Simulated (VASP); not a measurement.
Here is a VASP 6.6.1 calculation.

Contents of INCAR:

```
SYSTEM = Ca3GeN
PREC     = Accurate       ! precision mode
ENCUT    = 520            ! plane-wave cutoff, eV
EDIFF    = 1E-6           ! SCF threshold, eV
ISMEAR   = 1              ! smearing method
SIGMA    = 0.2            ! smearing width, eV
LREAL    = .False.        ! projectors in reciprocal space
LASPH    = .True.         ! aspherical terms in the spheres
NELM     = 80             ! most SCF steps
ALGO     = Normal         ! electronic algorithm
ISIF     = 2              ! what is computed and relaxed
LWAVE    = .False.        ! write WAVECAR
LCHARG   = .True.         ! write CHGCAR
GGA      = PS             ! functional
LELF     = .True.         ! ELF
LVHAR    = .True.       
NBANDS   = 32             ! bands
```

The input KPOINTS:

```
regular mesh
0
Gamma
  5 5 5
  0 0 0
```

The input POSCAR:

```
Ca3GeN
1.0
    4.7573000000      0.0000000000      0.0000000000
    0.0000000000      4.7573000000      0.0000000000
    0.0000000000      0.0000000000      4.7573000000
Ca Ge N
3 1 1
Direct
    0.0000000000      0.5000000000      0.5000000000
    0.5000000000      0.0000000000      0.5000000000
    0.5000000000      0.5000000000      0.0000000000
    0.0000000000      0.0000000000      0.0000000000
    0.5000000000      0.5000000000      0.5000000000
```

Potentials or basis: VASP PAW PBE potentials, release 64 (Ca_sv, Ge_d, N).

The run is started by

```bash
$ cat potpaw_PBE.64/Ca_sv/POTCAR potpaw_PBE.64/Ge_d/POTCAR potpaw_PBE.64/N/POTCAR > POTCAR
$ mpirun -np 1 vasp_std > vasp.out
```

(1) Estimate the pressure.

Answers

(1) 0.2 GPa.

Caveat: the PAW data sets were made with another functional, which shifts forces and pressure a little.

The PBEsol single point behind this (5 atoms in its input) took 25 s (wall time) on one MPI rank of Intel Xeon Platinum 8559C (Emerald Rapids). The host was shared, so the time is rough.
